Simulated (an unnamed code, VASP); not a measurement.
# Cross-check of HfS2 between VASP and the unnamed code

Aim: how closely do two programs agree when they are given the same cell, functional and k mesh? The cell is taken from a series of runs on this material, whose earlier steps may have relaxed, scaled, displaced or heated it; both programs get it as it stands.

Method: plane waves, with VASP 6.6.1 beside it; PBEsol with D3(BJ), in the unnamed code.

## 1. Starting point

It takes space group P-3m1 (No. 164, trigonal). Conventional cell: a = 3.474 Å, b = 3.474 Å, c = 5.349 Å, α = 90.00°, β = 90.00°, γ = 120.00°. Nearest to S lie 3 Hf at 2.49 Å. Nearest to Hf lie 6 S at 2.49 Å. Farther neighbours and most contacts between anions are not listed.

Coordinates:

```cif
data_structure
_symmetry_space_group_name_H-M 'P 1'
_symmetry_Int_Tables_number 1
_cell_length_a 3.4744
_cell_length_b 3.4744
_cell_length_c 5.3488
_cell_angle_alpha 90.000
_cell_angle_beta 90.000
_cell_angle_gamma 120.000
_cell_volume 55.92
loop_
_atom_site_label
_atom_site_type_symbol
_atom_site_fract_x
_atom_site_fract_y
_atom_site_fract_z
_atom_site_occupancy
S1 S 0.66667 0.33333 0.72405 1
S2 S 0.33333 0.66667 0.27595 1
Hf3 Hf 0.00000 0.00000 0.00000 1
```

## 2. The unnamed code: zone-centre phonons, PBEsol with D3(BJ)

The unnamed code runs on its PAW soft_1 files.

Second derivatives magnify differences that forces hide, and they need a tight electronic threshold.

Input file input.yaml:

```yaml
crystal:
  lattice:
    - [3.4744447257, 0.0, 0.0]
    - [-1.7372223628, 3.0089573965, 0.0]
    - [0.0, 0.0, 5.3487945573]
  atoms:
    - { symbol: S, position: [0.6666666667, 0.3333333333, 0.7240529836] }
    - { symbol: S, position: [0.3333333333, 0.6666666667, 0.2759470164] }
    - { symbol: Hf, position: [0.0, 0.0, 0.0] }
kpoints:
  mp_grid: { grid: [15, 15, 8] }
hamiltonian:
  xc: pbesol
  dispersion: d3bj
  pseudopotentials: { kind: paw, paw: { folder: soft_1 }, xc_functional: pbe }
scf:
  occupations: { method: gaussian, width: 0.02 }
output:
  eigenvalues: true
phonons:
  method: dfpt
```

Run with:

```console
$ dft run input.yaml --threads 4 --pin off --max-ram 10240MiB --backend cpu --events-out ev --progress --plain --runs-dir out
```

Numbers of over 12 decimals in the logs are rounded to 6 here.

The program printed:

```text
Engine: dft, x86_64-unknown-linux-gnu
Pseudopotentials: kind: paw
Pseudopotential: S, paw, valence charge 6, recommended cutoff 420 eV (normal), soft_1/S.paw
Pseudopotential: Hf, paw, valence charge 26, recommended cutoff 420 eV (normal), soft_1/Hf.paw
Functional definition: PBEsol
  exchange = pbesol_x
  correlation = pbesol_c
Crystal: 3 atoms, lattice volume = 55.919 Å³
Basis set: ecut = 420 eV, 1091 PW (Γ), exchange–correlation on 48×48×72 points (8 copies of the dense FFT grid, shifted against one another)
Bands: 23, of which v1, the nominal top of the filled ones, is band 19 counted from 1 (18 counted from 0)
Symmetry: 12 space group operations
k-points: 488 of 1800 (irreducible under 2 space group operations, time reversal used)
Non-local potential: S, projectors of the file, l = 0: 2, l = 1: 2, l = 2: 1
Non-local potential: Hf, projectors of the file, l = 0: 3, l = 1: 2, l = 2: 2, l = 3: 3
PAW form: soft (Blöchl's): semilocal exchange-correlation on the pseudo side does not see the compensation charge
PAW frozen core: S, regenerated for the run's functional, and the local potential with it (the file was generated under x = pbe(κ = 0.804, μ = 0.219515), c = pbe(β = 0.066725))
PAW frozen core: Hf, regenerated for the run's functional, and the local potential with it (the file was generated under x = pbe(κ = 0.804, μ = 0.219515), c = pbe(β = 0.066725))
PAW one-centre angular grid: S, 110 points (default); XC on 64 Gauss nodes
PAW one-centre angular grid: Hf, 590 points (default); XC on 64 Gauss nodes
Initial density: superposition of atomic densities (chi_scale 0.1, normalization cell, long waves kept (reshape's long-wave potential 0.04 eV rms))
Initial wavefunctions: pseudopotential atomic-orbital guess
Functional: x = pbesol(κ = 0.804, μ = 0.123457), c = pbesol(β = 0.046)
SCF iter   1: F=—  HF=-17376.600364 eV  |F-HF|=—  |Δ(HF+E_count)|=         —  Δρ=7.81e-2  dr2=1.14e1  ethr=3.10e-3  ⟨swp⟩=6.1  Hψ=53299  notcnv=0
preconditioner: auto → Resta (q_TF=auto, 2.558 Å⁻¹)  ε∞=5.7  [insulator: Δε(μ)=0.048 eV  Ē_g=12.567 eV  σ=0.020 eV  W_gap=0.91  n_scr=22 (ndim 8)  ℏωp=27.2 eV  f_vac=0.000  D(μ)=0.32/eV (n_scr^D=0)  ε∞_Penn≈5.7]
SCF iter   2: F=—  HF=-17374.762922 eV  |F-HF|=—  |Δ(HF+E_count)|=    1.84e0  Δρ=3.43e-2  dr2=2.32e0  ethr=3.10e-3  ⟨swp⟩=4.0  Hψ=28299  notcnv=0  defer=7
preconditioner: auto → Kerker (q_TF=auto, 2.558 Å⁻¹)  [metal: Δε(μ)=0.011 eV  Ē_g=12.071 eV  σ=0.020 eV  W_gap=0.29  n_scr=22 (ndim 8)  ℏωp=27.2 eV  f_vac=0.000  D(μ)=0.36/eV (n_scr^D=0)]
SCF iter   3: F=—  HF=-17374.300475 eV  |F-HF|=—  |Δ(HF+E_count)|=   4.62e-1  Δρ=9.55e-3  dr2=1.01e-1  ethr=3.10e-3  ⟨swp⟩=3.0  Hψ=21581  notcnv=0  defer=7
SCF iter   4: F=—  HF=-17374.253998 eV  |F-HF|=—  |Δ(HF+E_count)|=   4.65e-2  Δρ=6.54e-3  dr2=2.36e-2  ethr=2.65e-4  ⟨swp⟩=3.0  Hψ=25452  notcnv=0
SCF iter   5: F=—  HF=-17374.252182 eV  |F-HF|=—  |Δ(HF+E_count)|=   1.82e-3  Δρ=1.43e-3  dr2=1.37e-3  ethr=6.20e-5  ⟨swp⟩=3.0  Hψ=22636  notcnv=0
SCF iter   6: F=—  HF=-17374.252117 eV  |F-HF|=—  |Δ(HF+E_count)|=   6.50e-5  Δρ=5.66e-4  dr2=3.10e-4  ethr=3.60e-6  ⟨swp⟩=2.0  Hψ=17532  notcnv=0
SCF iter   7: F=—  HF=-17374.252223 eV  |F-HF|=—  |Δ(HF+E_count)|=   1.07e-4  Δρ=1.74e-4  dr2=2.29e-5  ethr=8.16e-7  ⟨swp⟩=2.1  Hψ=18597  notcnv=0
SCF iter   8: F=—  HF=-17374.252236 eV  |F-HF|=—  |Δ(HF+E_count)|=   1.32e-5  Δρ=4.65e-5  dr2=1.80e-6  ethr=6.02e-8  ⟨swp⟩=2.0  Hψ=18868  notcnv=0
SCF iter   9: F=—  HF=-17374.252237 eV  |F-HF|=—  |Δ(HF+E_count)|=   4.54e-7  Δρ=1.81e-5  dr2=2.73e-7  ethr=4.74e-9  ⟨swp⟩=2.0  Hψ=17106  notcnv=0
SCF iter  10: F=—  HF=-17374.252237 eV  |F-HF|=—  |Δ(HF+E_count)|=   5.92e-8  Δρ=4.18e-6  dr2=1.56e-8  ethr=7.19e-10  ⟨swp⟩=2.0  Hψ=18430  notcnv=0
SCF iter  11: F=—  HF=-17374.252237 eV  |F-HF|=—  |Δ(HF+E_count)|=  2.76e-10  Δρ=1.62e-6  dr2=1.79e-9  ethr=4.12e-11  ⟨swp⟩=2.0  Hψ=20083  notcnv=0
SCF iter  12: F=—  HF=-17374.252237 eV  |F-HF|=—  |Δ(HF+E_count)|=  7.13e-10  Δρ=2.79e-7  dr2=3.28e-11  ethr=4.72e-12  ⟨swp⟩=2.0  Hψ=14236  notcnv=0
SCF iter  13: F=-17374.252237 eV  HF=-17374.252237 eV  |F-HF|=3.64e-12  |Δ(HF+E_count)|=  1.82e-11  Δρ=7.09e-8  dr2=1.91e-12  ethr=1.00e-12  ⟨swp⟩=7.1  Hψ=58623  notcnv=0
the search or the solves at the SCF's close seem to have found levels that the self-consistency loop had missed (the run counts 3). By its estimate they hold under 1e-12 electrons; where the run keeps them, the occupations were computed again with them
SCF 1 converged in 13 iterations: F = -17374.252237 eV  dr2 = 1.91e-12
  greatest PAW one-centre occupation: 0.998 electrons in one spin orbital (limit 2), on the Hf atom at site 2 (counted from 0), in its partial waves of l = 0
DFPT response loops at Γ: preconditioner auto → Kerker (q_TF=auto, 2.558 Å⁻¹) (partly filled bands, converged f_vac=0.008); β = 1.00, the filter's whole step (`scf.mixing.beta` (0.50) is not read by the response loops under this deck's `scf.mixing.preconditioner`; to damp them name `kerker` or `kerker_dos`, under which they read `scf.mixing.beta`, and type it under 1.00, their step now; both keys bind the ground state too); Broyden in place of MSR1
SCF converged after 13 iterations
Free energy (F): -17374.252237 eV
Harris-Foulkes:  -17374.252237 eV  (|F-HF|=3.64e-12)
Internal energy: -17374.252213 eV  (E = F + TS)
E sigma→0 (E₀):  -17374.252225 eV
Entropy (-TS):   -0.000024 eV (-0.008 meV/atom)
Fermi energy:    11.846537 eV
--- Per-component energies (eV) ---
  E_band       = -122.969120
  E_kinetic    = 622.953242
  E_local      = -8634.770383  (includes V_loc(G=0)·N_el)
  E_nonlocal   = 137.731027
  E_hartree    = 4128.723652
  E_xc         = -442.547762
  E_vxc        = -422.350770  (∫ρ·V_xc dr)
  E_paw        = -8762.370470  (= ΣΔE_a)
  E_vpaw       = -83.979525  (= ΣTr[D̂ρ^β])
  E_aug_tail   = 0.000087  (compensation charges beyond the density's cutoff)
  E_ewald      = -4424.244742
  E_disp       = -1.101820  (pairwise vdW)
  E_core_change = 1.374955  (= ΣΔE_core)
  E_smearing   = -0.000024  (= −TS)
  E_closure    = -0.000000  (closes the sum)
  Σ components = -17374.252237   (vs F -17374.252237, Δ=0.00e0)
--- Band table (eV; the first three rows and the last of 488) ---
  k-point 0: bands = [... 15 lower, 8.3784, 11.4041, 11.4041, 11.8906, 13.2622, 13.2622, 13.5538, 16.2406]
  k-point 1: bands = [... 15 lower, 8.3979, 11.3318, 11.3318, 11.4065, 13.2419, 13.2419, 13.7441, 16.3934]
  k-point 2: bands = [... 15 lower, 8.4472, 10.4293, 11.1647, 11.1647, 13.1915, 13.1915, 13.9494, 16.7880]
  k-point 487: bands = [... 15 lower, 7.7519, 8.4835, 8.8699, 9.7711, 13.5952, 14.3444, 15.9613, 16.8621]
--- Phonons (Γ-DFPT): 4 representative perturbations + reference, on 488 of 1800 k-points (Σ response iterations 15) ---
  k mesh reduced under 2 symmetry operations, with k and −k counted as one. Each operation leaves every solved perturbation unchanged. A smaller set is not used because it would not reduce the number of displacements times k-points to solve
  ASR residual: 1.021e-4 → 0.000e0 eV/Å²; symmetrization residual: 9.203e-5 eV/Å²
  pairwise dispersion correction: d3bj (s6 = 1.0, s8 = 2.9491, a1 = 0.4466, a2_bohr = 6.1742), with the weights of each atom's references fixed at the reference crystal's, and the forces and stress that the weights' published response gives there kept as a pressure on the atom's counted neighbours (hamiltonian.dispersion)
  ASR residual per site (eV/Å²): 2.79e-5 2.79e-5 1.02e-4
  Γ frequencies (cm⁻¹): 0.00 0.00 0.00 172.49 172.49 271.90 271.90 328.21 366.85
  non-analytic LO–TO correction: not included (Born effective charges unavailable; polar crystals: no LO–TO splitting at Γ)
```

Wall time 54 s (4 threads of Intel Xeon Platinum 8375C at 2.90GHz (Ice Lake), shared host); peak memory 2 GiB.

(Part 1 of 2 ends here.)

[Lines on the potential files, build, host, timing and source positions are cut from VASP's logs without a mark.]

[Logs are printed without paths, hosts, clocks, repeated set-up lines and the standing remarks that a program may print on its own settings, such as how far it seeks lower states.]

[Hosts, paths, dates, database ids (printed as entryN), source tags and the programs' standing remarks are cut or masked in the printed files.]

[VASP runs that did not converge can be left out without a line of their own.]
